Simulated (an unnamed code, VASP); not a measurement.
**TaSe2 in two plane-wave programs**

Aim: how closely do two programs agree when they are given the same cell, functional and k mesh? The cell is taken from a series of runs on this material, whose earlier steps may have relaxed, scaled, displaced or heated it; both programs get it as it stands.

Method: plane waves, with VASP 6.6.1 beside it; PBEsol, in the unnamed code.

### Step 1. The structure

It takes space group R-3m (No. 166, trigonal). The conventional cell has a = 3.414 Å, b = 3.414 Å, c = 19.433 Å, α = 90.00°, β = 90.00°, γ = 120.00°. Ta has 6 Se at 2.58 Å nearest. Nearest to Se lie 3 Ta at 2.58 Å. Farther neighbours and most contacts between anions are not listed.

### Step 2. The unnamed code: zone-centre phonons, PBEsol

The unnamed code runs on its PAW soft_1 files.

Second derivatives magnify differences that forces hide, and they need a tight electronic threshold.

File input.yaml:

```yaml
crystal:
  lattice:
    - [1.706781704, 0.9854108762, 6.4776572593]
    - [-1.706781704, 0.9854108762, 6.4776572593]
    - [0.0, -1.9708217525, 6.4776572593]
  atoms:
    - { symbol: Ta, position: [0.0, 0.0, 0.0] }
    - { symbol: Se, position: [0.2473242252, 0.2473242252, 0.2473242252] }
    - { symbol: Se, position: [0.7526757748, 0.7526757748, 0.7526757748] }
kpoints:
  mp_grid: { grid: [6, 6, 6] }
hamiltonian:
  xc: pbesol
  pseudopotentials: { kind: paw, paw: { folder: soft_1 }, xc_functional: pbe }
scf:
  occupations: { method: methfessel_paxton, width: 0.2 }
output:
  eigenvalues: true
phonons:
  method: dfpt
  qmesh: [2, 2, 2]
  temperatures: { t_max: 1000, t_step: 50 }
  qpath:
    path:
      - [[0.0, 0.0, 0.0], [0.5, 0.5, 0.5], [0.81790541, 0.18209459, 0.5]]
      - [[0.5, -0.18209459, 0.18209459], [0.5, 0.0, 0.0], [0.0, 0.0, 0.0], [0.3410473, -0.3410473, 0.0]]
      - [[0.6589527, 0.0, 0.3410473], [0.5, 0.0, 0.5], [0.0, 0.0, 0.0]]
    npoints: 10
```

Run with:

```
dft run input.yaml --threads 4 --pin off --max-ram 12288MiB --backend cpu --events-out ev --progress --plain --runs-dir out
```

Numbers of over 12 decimals in the logs are rounded to 6 here.

What it wrote:

```text
Engine: dft, aarch64-unknown-linux-gnu
Pseudopotentials: kind: paw
Pseudopotential: Ta, paw, valence charge 13, recommended cutoff 420 eV (normal), soft_1/Ta.paw
Pseudopotential: Se, paw, valence charge 16, recommended cutoff 420 eV (normal), soft_1/Se.paw
Functional definition: PBEsol
  exchange = pbesol_x
  correlation = pbesol_c
Crystal: 3 atoms, lattice volume = 65.368 Å³
Basis set: ecut = 420 eV, 1287 PW (Γ), exchange–correlation on 96×96×96 points (8 copies of the dense FFT grid, shifted against one another)
Bands: 27, of which v1, the nominal top of the filled ones, is band 23 counted from 1 (22 counted from 0)
Symmetry: 12 space group operations
k-points: 32 of 216
Non-local potential: Ta, projectors of the file, l = 0: 3, l = 1: 2, l = 2: 2, l = 3: 1
Non-local potential: Se, projectors of the file, l = 0: 2, l = 1: 2, l = 2: 3, l = 3: 1
PAW form: soft (Blöchl's): semilocal exchange-correlation on the pseudo side does not see the compensation charge
PAW frozen core: Ta, regenerated for the run's functional, and the local potential with it (the file was generated under x = pbe(κ = 0.804, μ = 0.219515), c = pbe(β = 0.066725))
PAW frozen core: Se, regenerated for the run's functional, and the local potential with it (the file was generated under x = pbe(κ = 0.804, μ = 0.219515), c = pbe(β = 0.066725))
PAW one-centre angular grid: Ta, 590 points (default); XC on 64 Gauss nodes
PAW one-centre angular grid: Se, 590 points (default); XC on 64 Gauss nodes
Initial density: superposition of atomic densities (chi_scale 0.1, normalization cell, long waves kept (reshape's long-wave potential 0.14 eV rms))
Initial wavefunctions: pseudopotential atomic-orbital guess
Functional: x = pbesol(κ = 0.804, μ = 0.123457), c = pbesol(β = 0.046)
SCF iter   1: F=—  HF=-20662.695604 eV  |F-HF|=—  |Δ(HF+E_count)|=         —  Δρ=1.02e-1  dr2=3.15e1  ethr=3.10e-3  ⟨swp⟩=5.4  Hψ=3426  notcnv=0
preconditioner: auto → LDOS  [metal: Δε(μ)=0.123 eV  Ē_g=7.792 eV  σ=0.200 eV  W_gap=0.49  n_scr=22 (ndim 8)  ℏωp=18.9 eV  f_vac=0.022  D(μ)=0.78/eV (n_scr^D=2)  β→1.0]
SCF iter   2: F=—  HF=-20666.822223 eV  |F-HF|=—  |Δ(HF+E_count)|=    4.13e0  S|Δr|=    0.00e0  Δρ=1.13e-1  dr2=4.51e1  ethr=3.10e-3  ⟨swp⟩=4.6  Hψ=2392  notcnv=0
SCF iter   3: F=—  HF=-20659.110076 eV  |F-HF|=—  |Δ(HF+E_count)|=    7.71e0  S|Δr|=    0.00e0  Δρ=4.49e-2  dr2=5.13e0  ethr=3.10e-3  ⟨swp⟩=4.8  Hψ=2329  notcnv=0
SCF iter   4: F=—  HF=-20658.259765 eV  |F-HF|=—  |Δ(HF+E_count)|=   8.50e-1  S|Δr|=    0.00e0  Δρ=1.27e-2  dr2=1.98e-1  ethr=3.10e-3  ⟨swp⟩=2.8  Hψ=1361  notcnv=0
SCF iter   5: F=—  HF=-20658.227813 eV  |F-HF|=—  |Δ(HF+E_count)|=   3.20e-2  S|Δr|=    0.00e0  Δρ=3.52e-3  dr2=2.30e-2  ethr=4.41e-4  ⟨swp⟩=2.1  Hψ=1177  notcnv=0  defer=1
SCF iter   6: F=—  HF=-20658.224676 eV  |F-HF|=—  |Δ(HF+E_count)|=   3.14e-3  S|Δr|=    0.00e0  Δρ=1.17e-3  dr2=2.73e-3  ethr=5.10e-5  ⟨swp⟩=2.0  Hψ=1305  notcnv=0  defer=1
SCF iter   7: F=—  HF=-20658.224295 eV  |F-HF|=—  |Δ(HF+E_count)|=   3.81e-4  S|Δr|=    0.00e0  Δρ=2.31e-4  dr2=4.76e-5  ethr=6.06e-6  ⟨swp⟩=2.2  Hψ=1129  notcnv=0  defer=1
SCF iter   8: F=—  HF=-20658.224299 eV  |F-HF|=—  |Δ(HF+E_count)|=   3.93e-6  S|Δr|=    0.00e0  Δρ=9.34e-5  dr2=1.45e-5  ethr=1.06e-7  ⟨swp⟩=2.1  Hψ=1280  notcnv=0  defer=1
SCF iter   9: F=—  HF=-20658.224298 eV  |F-HF|=—  |Δ(HF+E_count)|=   1.18e-6  S|Δr|=    0.00e0  Δρ=1.26e-5  dr2=1.27e-7  ethr=3.23e-8  ⟨swp⟩=2.0  Hψ=1003  notcnv=0  defer=1
SCF iter  10: F=—  HF=-20658.224261 eV  |F-HF|=—  |Δ(HF+E_count)|=   3.70e-5  S|Δr|=    0.00e0  Δρ=5.02e-6  dr2=4.01e-8  ethr=2.82e-10  ⟨swp⟩=2.0  Hψ=1170  notcnv=0  defer=1
SCF iter  11: F=—  HF=-20658.224261 eV  |F-HF|=—  |Δ(HF+E_count)|=   4.59e-9  S|Δr|=    0.00e0  Δρ=2.77e-7  dr2=3.54e-11  ethr=8.90e-11  ⟨swp⟩=1.9  Hψ=953  notcnv=0  defer=1
SCF iter  12: F=-20658.224261 eV  HF=-20658.224261 eV  |F-HF|=0.00e0  |Δ(HF+E_count)|=  2.91e-11  S|Δr|=    0.00e0  Δρ=7.24e-8  dr2=1.75e-12  ethr=1.00e-12  ⟨swp⟩=7.0  Hψ=4372  notcnv=0
SCF 1 converged in 12 iterations: F = -20658.224261 eV  dr2 = 1.75e-12
  greatest PAW one-centre occupation: 1.000 electrons in one spin orbital (limit 2), on the Se atom at site 2 (counted from 0), in its partial waves of l = 2
phonons: the bands overlap, so this run is a metal and interpolates without the dipole-dipole term. If the crystal is really an insulator or semiconductor, its LO-TO splitting is missing
NSCF: frozen V_eff on 32 k-points
NSCF: frozen V_eff on 68 k-points
DFPT response loops at q = (0, 0, 0) (fractional): preconditioner auto → Kerker (q_TF=auto, 2.564 Å⁻¹) (partly filled bands, converged f_vac=0.044); β = 1.00, the filter's whole step (`scf.mixing.beta` (0.50) is not read by the response loops under this deck's `scf.mixing.preconditioner`; to damp them name `kerker` or `kerker_dos`, under which they read `scf.mixing.beta`, and type it under 1.00, their step now; both keys bind the ground state too); Broyden in place of MSR1
NSCF: frozen V_eff on 136 k-points
DFPT response loops at q = (0, 0, -0.5) (fractional): mixed as the last ones told, above
NSCF: frozen V_eff on 224 k-points
DFPT response loops at q = (0, -0.5, -0.5) (fractional): mixed as the last ones told, above
NSCF: frozen V_eff on 136 k-points
DFPT response loops at q = (-0.5, -0.5, -0.5) (fractional): mixed as the last ones told, above
SCF converged after 12 iterations
Stability not checked: this state was not tested for a lower state beside it, because cold or Methfessel-Paxton smearing, or corrected tetrahedra, fill the levels in a way that the test cannot read (fill_not_monotonic; see scf.lower_state_search)
Free energy (F): -20658.224261 eV
Harris-Foulkes:  -20658.224261 eV  (|F-HF|=0.00e0)
Internal energy: -20658.215772 eV  (E = F + TS)
E sigma→0 (E₀):  -20658.222139 eV
Entropy (-TS):   -0.008488 eV (-2.829 meV/atom)
Fermi energy:    11.477259 eV
--- Per-component energies (eV) ---
  E_band       = -889.874240
  E_kinetic    = 615.257457
  E_local      = -6072.462860  (includes V_loc(G=0)·N_el)
  E_nonlocal   = -713.999299
  E_hartree    = 3089.961921
  E_xc         = -488.449802
  E_vxc        = -414.814558  (∫ρ·V_xc dr)
  E_paw        = -12354.067926  (= ΣΔE_a)
  E_vpaw       = -483.778182  (= ΣTr[D̂ρ^β])
  E_aug_tail   = -0.000642  (compensation charges beyond the density's cutoff)
  E_ewald      = -4736.685238
  E_core_change = 2.230616  (= ΣΔE_core)
  E_smearing   = -0.008488  (= −TS)
  E_closure    = 0.000000  (closes the sum)
  Σ components = -20658.224261   (vs F -20658.224261, Δ=0.00e0)
--- Band table (eV; the first three rows and the last of 32) ---
  k-point 0: bands = [... 19 lower, 10.1375, 11.0401, 11.5870, 11.5870, 11.6903, 11.6903, 15.4083, 15.4083]
  k-point 1: bands = [... 19 lower, 9.0180, 10.1359, 10.3715, 11.0740, 12.3127, 12.9066, 14.7827, 15.2723]
  k-point 2: bands = [... 19 lower, 8.3489, 8.9254, 10.0903, 10.5159, 13.4880, 13.5408, 15.4251, 15.5176]
  k-point 31: bands = [... 19 lower, 8.4622, 11.4369, 11.4369, 11.7115, 11.7115, 12.0092, 15.5564, 15.5564]
--- Phonons (Γ-DFPT): 4 representative perturbations + reference (Σ response iterations 12) ---
  ASR residual: 1.500e-4 → 0.000e0 eV/Å²; symmetrization residual: 6.363e-6 eV/Å²
  ASR residual per site (eV/Å²): 1.50e-4 1.13e-4 1.13e-4
  Γ frequencies (cm⁻¹): 0.00 0.00 0.00 88.40 88.40 147.23 147.23 212.44 272.82
--- Phonons (arbitrary-q DFPT): 4 irreducible q on the 2×2×2 mesh ---
  q = [0.0000, 0.0000, 0.0000] (star 1, of the zone-centre solve; hermiticity 5.51e-7, symmetrization 1.52e-11): -0.00 0.00 0.00 88.40 88.40 147.23 147.23 212.44 272.82
  q = [0.0000, 0.0000, -0.5000] (star 3, 6 solved perturbations on 68 of 216 k-point pairs; hermiticity 1.38e-6, symmetrization 2.86e-13): 80.80 89.10 92.92 153.54 166.68 195.45 203.07 207.44 226.42
  q = [0.0000, -0.5000, -0.5000] (star 3, 4 solved perturbations in 360 linear systems a pass and spin channel, the states on 112 of 216 k-point pairs; hermiticity 1.20e-6, symmetrization 8.02e-11): 78.52 86.01 93.05 156.50 163.89 192.96 206.57 208.34 227.99
  q = [-0.5000, -0.5000, -0.5000] (star 1, 4 solved perturbations in 200 linear systems a pass and spin channel, the states on 68 of 216 k-point pairs; hermiticity 8.64e-7, symmetrization 1.59e-10): 9.84 9.84 29.20 86.32 86.32 145.85 145.85 210.79 267.24
  sum rule: each row above includes the acoustic sum rule's correction from the zone centre's row sums; it moved no ω² by more than (0.62 cm⁻¹)²
  mesh force constants: q→R imaginary residual 2.36e-17; ASR residual 1.500e-4 → 0.000e0 eV/Å²; symmetrization residual 9.770e-15 eV/Å²
  interpolated dispersion: 73 rows × 9 modes
  density of states and harmonic sums: on the 22×22×22 q-mesh, interpolated from the force constants of a 2×2×2 supercell (no non-analytic term)
  largest difference from the sums on the solved wave vectors: F 4.47e-2 eV, S 7.70e-5 and C_V 3.23e-5 eV/K
  zero-point energy: 0.082823 eV/cell   skipped modes (ω ≤ 0): 3   left out of the sums: 3.13e-5 of the cell's modes: C_V's classical limit lies that fraction below 3 k_B per atom; for a crystal, a wire or a layer, F and S can be off by more, and a phonons.interpolated_qmesh denser along its periods is the remedy for the sampling
```

The job ended after 2.3 min (4 threads of Arm Neoverse V1, shared host; peak memory 1 GiB).

(Continued in part 2 of 2.)

[Lines on the potential files, build, host, timing and source positions are cut from VASP's logs without a mark.]

[Logs are printed without paths, hosts, clocks, repeated set-up lines and the standing remarks that a program may print on its own settings, such as how far it seeks lower states.]

[Hosts, paths, dates, database ids (printed as entryN), source tags and the programs' standing remarks are cut or masked in the printed files.]

[VASP runs that did not converge can be left out without a line of their own.]
